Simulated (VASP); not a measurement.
# TaRh3 (Pm-3m) in VASP: single point with r2SCAN

Aim: the single point of TaRh3 with r2SCAN.

Program: VASP 6.6.1. These are calculated values, not measurements. Logs are shortened: lines on timing, memory, paths and dates and some standing lists are left out, and cuts for length are marked.

**1. The cell of the first run**

It takes space group Pm-3m (No. 221, cubic). The conventional cell has a = 3.828 Å, b = 3.828 Å, c = 3.828 Å, α = 90.00°, β = 90.00°, γ = 90.00°. Within 3.6 Å of Rh (site symmetry 4/mmm) lie 8 Rh at 2.71 Å and 4 Ta at 2.71 Å. Within 3.6 Å of Ta (site symmetry m-3m) lie 12 Rh at 2.71 Å.

**2. Single point, r2SCAN**

The input, POSCAR:

```
TaRh3
1.0
    3.8283790000      0.0000000000      0.0000000000
    0.0000000000      3.8283790000      0.0000000000
    0.0000000000      0.0000000000      3.8283790000
Rh Ta
3 1
Direct
    0.0000000000      0.5000000000      0.5000000000
    0.5000000000      0.0000000000      0.5000000000
    0.5000000000      0.5000000000      0.0000000000
    0.0000000000      0.0000000000      0.0000000000
```

The input, INCAR.step1:

```
ALGO = Normal ; EDIFF = 1E-4
ENCUT = 520 ; GGA = PE
ISMEAR = -1 ; LASPH = True
LCHARG = False ; LREAL = False
LWAVE = True ; NBANDS = 36
NELM = 80 ; PREC = Accurate
SIGMA = 0.1
```

The input, INCAR.step2:

```
ALGO = Normal ; EDIFF = 1E-7
ENCUT = 520 ; ISIF = 2
ISMEAR = -1 ; ISTART = 1
LASPH = True ; LCHARG = False
LMIXTAU = True ; LREAL = False
LWAVE = False ; METAGGA = R2SCAN
NBANDS = 36 ; NELM = 80
PREC = Accurate ; SIGMA = 0.1
```

The input, KPOINTS:

```
k-points
0
Gamma
  5 5 5
```

Potentials or basis: VASP PAW PBE potentials, release 64 (Rh_pv, Ta_pv).

Command:

```
$ cat potpaw_PBE.64/Rh_pv/POTCAR potpaw_PBE.64/Ta_pv/POTCAR > POTCAR
$ cp INCAR.step1 INCAR
$ mpirun -np 1 vasp_std > vasp.out
$ cp INCAR.step2 INCAR
$ mpirun -np 1 vasp_std > vasp.out
```

OUTCAR:

```text
EDIFF = 1E-7
   ENCUT = 520
   ISIF = 2
   ISMEAR = -1
   ISTART = 1
   LASPH = True
   LREAL = False
   METAGGA = R2SCAN
   NELM = 80
   PREC = Accurate

 ion  position               nearest neighbor table
   1  0.000  0.500  0.500-   2 2.71   3 2.71   4 2.71   3 2.71   4 2.71   2 2.71   4 2.71   4 2.71
                             2 2.71   3 2.71   3 2.71   2 2.71
   2  0.500  0.000  0.500-   1 2.71   3 2.71   4 2.71   3 2.71   4 2.71   1 2.71   3 2.71   3 2.71
                             1 2.71   4 2.71   4 2.71   1 2.71
   3  0.500  0.500  0.000-   1 2.71   2 2.71   4 2.71   1 2.71   2 2.71   2 2.71   4 2.71   2 2.71
                             1 2.71   4 2.71   1 2.71   4 2.71
   4  0.000  0.000  0.000-   1 2.71   2 2.71   3 2.71   1 2.71   2 2.71   1 2.71   3 2.71   1 2.71
                             2 2.71   3 2.71   2 2.71   3 2.71

  LATTYP: Found a simple cubic cell.
 ALAT       =     3.8283790000

  Lattice vectors:

 A1 = (   3.8283790000,   0.0000000000,   0.0000000000)
 A2 = (   0.0000000000,   3.8283790000,   0.0000000000)
 A3 = (   0.0000000000,   0.0000000000,   3.8283790000)

Analysis of symmetry for initial positions (statically):
=====================================================================
 Subroutine PRICEL returns:
 Original cell was already a primitive cell.

 Routine SETGRP: Setting up the symmetry group for a
 simple cubic supercell.

 Subroutine GETGRP returns: Found 48 space group operations
 (whereof 48 operations were pure point group operations)
 out of a pool of 48 trial point group operations.

The static configuration has the point symmetry O_h .

Analysis of symmetry for dynamics (positions and initial velocities):
=====================================================================
 Subroutine PRICEL returns:
 Original cell was already a primitive cell.

 Routine SETGRP: Setting up the symmetry group for a
 simple cubic supercell.

 Subroutine GETGRP returns: Found 48 space group operations
 (whereof 48 operations were pure point group operations)
 out of a pool of 48 trial point group operations.

The dynamic configuration has the point symmetry O_h .

 Subroutine INISYM returns: Found 48 space group operations
 (whereof 48 operations are pure point group operations),
 and found     1 'primitive' translations

----------------------------------------------------------------------------------------

                                     Primitive cell

  volume of cell :      56.1106

  direct lattice vectors                    reciprocal lattice vectors
     3.828379000  0.000000000  0.000000000     0.261207158  0.000000000  0.000000000
     0.000000000  3.828379000  0.000000000     0.000000000  0.261207158  0.000000000
     0.000000000  0.000000000  3.828379000     0.000000000  0.000000000  0.261207158

  length of vectors
     3.828379000  3.828379000  3.828379000     0.261207158  0.261207158  0.261207158

  position of ions in fractional coordinates (direct lattice)
     0.000000000  0.500000000  0.500000000
     0.500000000  0.000000000  0.500000000
     0.500000000  0.500000000  0.000000000
     0.000000000  0.000000000  0.000000000

  ion indices of the primitive-cell ions
   primitive index   ion index
                 1           1
                 2           2
                 3           3
                 4           4

----------------------------------------------------------------------------------------

 KPOINTS: k-points

Automatic generation of k-mesh.
 Grid dimensions read from file:
 generate k-points for:    5    5    5

 Generating k-lattice:

  Cartesian coordinates                     Fractional coordinates (reciprocal lattice)
     0.052241432  0.000000000  0.000000000     0.200000000  0.000000000  0.000000000
     0.000000000  0.052241432  0.000000000     0.000000000  0.200000000  0.000000000
     0.000000000  0.000000000  0.052241432     0.000000000  0.000000000  0.200000000

  Length of vectors
     0.052241432  0.052241432  0.052241432

  Shift w.r.t. Gamma in fractional coordinates (k-lattice)
     0.000000000  0.000000000  0.000000000

 Subroutine IBZKPT returns following result:
 ===========================================

 Found     10 irreducible k-points:

 Following reciprocal coordinates:
            Coordinates               Weight
  0.000000  0.000000  0.000000      1.000000
  0.200000  0.000000  0.000000      6.000000
  0.400000  0.000000  0.000000      6.000000
  0.200000  0.200000  0.000000     12.000000
  0.400000  0.200000  0.000000     24.000000
  0.400000  0.400000  0.000000     12.000000
  0.200000  0.200000  0.200000      8.000000
  0.400000  0.200000  0.200000     24.000000
  0.400000  0.400000  0.200000     24.000000
  0.400000  0.400000  0.400000      8.000000
   k-points           NKPTS =     10   k-points in BZ     NKDIM =     10   number of bands    NBANDS=     36
   number of dos      NEDOS =    301   number of ions     NIONS =      4
   total plane-waves  NPLWV =  21952
   dimension x,y,z NGX =    28 NGY =   28 NGZ =   28
   dimension x,y,z NGXF=    56 NGYF=   56 NGZF=   56
   ions per type =               3   1
   NGX,Y,Z   is equivalent  to a cutoff of  12.16, 12.16, 12.16 a.u.
   NGXF,Y,Z  is equivalent  to a cutoff of  24.32, 24.32, 24.32 a.u.
 SYSTEM =  unknown system
   PREC   = accura    normal or accurate (medium, high low for compatibility)
   ISTART =      1    job   : 0-new  1-cont  2-samecut
   ICHARG =      0    charge: 1-file 2-atom 10-const
   ISPIN  =      1    spin polarized calculation?
   LNONCOLLINEAR =      F non collinear calculations
   LSORBIT =      F    spin-orbit coupling
   LASPH  =      T    aspherical Exc in radial PAW
   ENCUT  =  520.0 eV  38.22 Ry    6.18 a.u.   7.12  7.12  7.12*2*pi/ulx,y,z
   NELM   =     80;   NELMIN=  2; NELMDL=  0     # of ELM steps
   EDIFF  = 0.1E-06   stopping-criterion for ELM
   LREAL  =      F    real-space projection
   EDIFFG = 0.1E-05   stopping-criterion for IOM
   NSW    =      0    number of steps for IOM
   IBRION =     -1    ionic relax: 0-MD 1-quasi-New 2-CG
   NFREE  =      0    steps in history (QN), initial steepest desc. (CG)
   ISIF   =      2    stress and relaxation
   ISYM   =      2    0-nonsym 1-usesym 2-fastsym
   POTIM  = 0.5000    time-step for ionic-motion
   TEBEG  =    0.0;   TEEND  =   0.0 temperature during run
   PSTRESS=    0.0 pullay stress
   NELECT =      56.0000    total number of electrons
   NUPDOWN=      -1.0000    fix difference up-down
   EMIN   =  10.00;   EMAX   =-10.00  energy-range for DOS
   EFERMI =   0.00;   METHOD = LEGACY
   ISMEAR =    -1;   SIGMA  =   0.10  broadening in eV -4-tet -1-fermi 0-gaus
   EFERMI_NEDOS =   21; number of points for ismear=-14 and -15
   IALGO  =     38    algorithm
   IMIX   =      4    mixing-type and parameters
     AMIX     =   0.40;   BMIX     =  1.00
     AMIX_MAG =   1.60;   BMIX_MAG =  1.00
  volume/ion in A,a.u.               =      14.03        94.66
  Fermi-wavevector in a.u.,A,eV,Ry     =   1.636022  3.091634 36.416936  2.676569
  Thomas-Fermi vector in A             =   2.727398
   LORBIT       =      0    0 simple, 1 ext, 2 COOP (PROOUT), +10 PAW based schemes
   METAGGA = R2SCAN    functional components
   LHFCALC =     F    Hartree Fock is set to
   AEXX    =    0.0000 exact exchange contribution
   IVDW    =     0    specifies the selected vdW correction
   LEPSILON=     F    determine dielectric tensor
   LRPA    =     F    only Hartree local field effects (RPA)
 non-spin polarized calculation
  energy-cutoff  :      520.00
  volume of cell :       56.11
 maximum number of plane-waves:      1522
   NGX = 15   NGY = 15   NGZ = 15

 number of electron      56.0000044 magnetization

 Free energy of the ion-electron system (eV)
  ---------------------------------------------------
  ext. energy  EPLUGINS =         0.00000000
  ---------------------------------------------------
  free energy    TOTEN  =      -123.51386485 eV

  energy without entropy =     -123.43234340  energy(sigma->0) =     -123.47310412

 E-fermi :  10.7790     XC(G=0): -15.1904

 val. band max:       10.6973842189   @ k =   0.4000   0.4000   0.4000
 cond. band min:      10.7958070086   @ k =   0.2000   0.0000   0.0000
 fundamental gap:      0.0984227897
 Fermi energy:        10.7790394036

 k-point     1 :       0.0000    0.0000    0.0000
  band No.  band energies     occupation
      1     -37.5057      2.00000
      2     -37.5057      2.00000
      3     -37.5057      2.00000
      4     -37.2279      2.00000
      5     -37.2279      2.00000
      6     -37.2279      2.00000
[... 28 lines left out ...]
     35      15.5422      0.00000
     36      15.5422      0.00000

 k-point     2 :       0.2000    0.0000    0.0000
  band No.  band energies     occupation
      1     -37.4775      2.00000
      2     -37.4775      2.00000
      3     -37.4614      2.00000
      4     -37.2374      2.00000
      5     -37.2374      2.00000
      6     -37.2311      2.00000
[... 28 lines left out ...]
     35      17.4372      0.00000
     36      17.4372      0.00000

 k-point     3 :       0.4000    0.0000    0.0000
  band No.  band energies     occupation
      1     -37.4171      2.00000
      2     -37.4171      2.00000
      3     -37.3541      2.00000
      4     -37.2672      2.00000
      5     -37.2672      2.00000
      6     -37.2362      2.00000
[... 28 lines left out ...]
     35      20.2377      0.00000
     36      20.2377      0.00000
[... 196 lines left out ...]
 k-point     9 :       0.4000    0.4000    0.2000
  band No.  band energies     occupation
      1     -37.4997      2.00000
      2     -37.4703      2.00000
      3     -37.4093      2.00000
      4     -37.3806      2.00000
      5     -37.1798      2.00000
      6     -37.1565      2.00000
[... 28 lines left out ...]
     35      16.4168      0.00000
     36      17.1984      0.00000

 k-point    10 :       0.4000    0.4000    0.4000
  band No.  band energies     occupation
      1     -37.5597      2.00000
      2     -37.4881      2.00000
      3     -37.4881      2.00000
      4     -37.4828      2.00000
      5     -37.0816      2.00000
      6     -37.0816      2.00000
[... 28 lines left out ...]
     35      15.2718      0.00000
     36      15.2718      0.00000

------------------------ aborting loop because EDIFF is reached ----------------------------------------

  FORCE on cell =-STRESS in cart. coord.  units (eV):
  Direction    XX          YY          ZZ          XY          YZ          ZX
  --------------------------------------------------------------------------------------
  -------------------------------------------------------------------------------------
  Total        3.5791514      3.5791514      3.5791514      0.0000000      0.0000000     -0.0000000
  in kB      102.1988179    102.1988179    102.1988179      0.0000000      0.0000000     -0.0000000
  external PRESSURE =     102.1988179 kB  Pullay stress =       0.0000000 kB

 VOLUME and BASIS-vectors are now :
 -----------------------------------------------------------------------------
  energy-cutoff  :      520.00
  volume of cell :       56.11
      direct lattice vectors                 reciprocal lattice vectors
     3.828379000  0.000000000  0.000000000     0.261207158  0.000000000  0.000000000
     0.000000000  3.828379000  0.000000000     0.000000000  0.261207158  0.000000000
     0.000000000  0.000000000  3.828379000     0.000000000  0.000000000  0.261207158

 POSITION                                       TOTAL-FORCE (eV/Angst)
 -----------------------------------------------------------------------------------
      0.00000      1.91419      1.91419         0.000000      0.000000      0.000000
      1.91419      0.00000      1.91419         0.000000      0.000000      0.000000
      1.91419      1.91419      0.00000         0.000000      0.000000      0.000000
      0.00000      0.00000      0.00000         0.000000      0.000000      0.000000
 -----------------------------------------------------------------------------------
    total drift:                                0.000000      0.000000      0.000000

  FREE ENERGIE OF THE ION-ELECTRON SYSTEM (eV)
  ---------------------------------------------------
  free  energy   TOTEN  =      -123.5138648534 eV

  energy  without entropy=     -123.4323433965  energy(sigma->0) =     -123.47310412
```

It took 63 s on 1 thread of Intel Xeon 6975P-C, shared host; peak memory 0.17 GiB.

What came out:

| Item | Value |
| --- | --- |
| Free energy | -123.5139 eV |
| Pressure | 10.2 GPa |
| Band gap on the k mesh | zero (bands 28 and 29 overlap by 1.80 eV) |

Caveat: the PAW data sets were made with another functional, which shifts forces and pressure a little; spin-orbit coupling is left out, which moves the levels of the heavy elements.
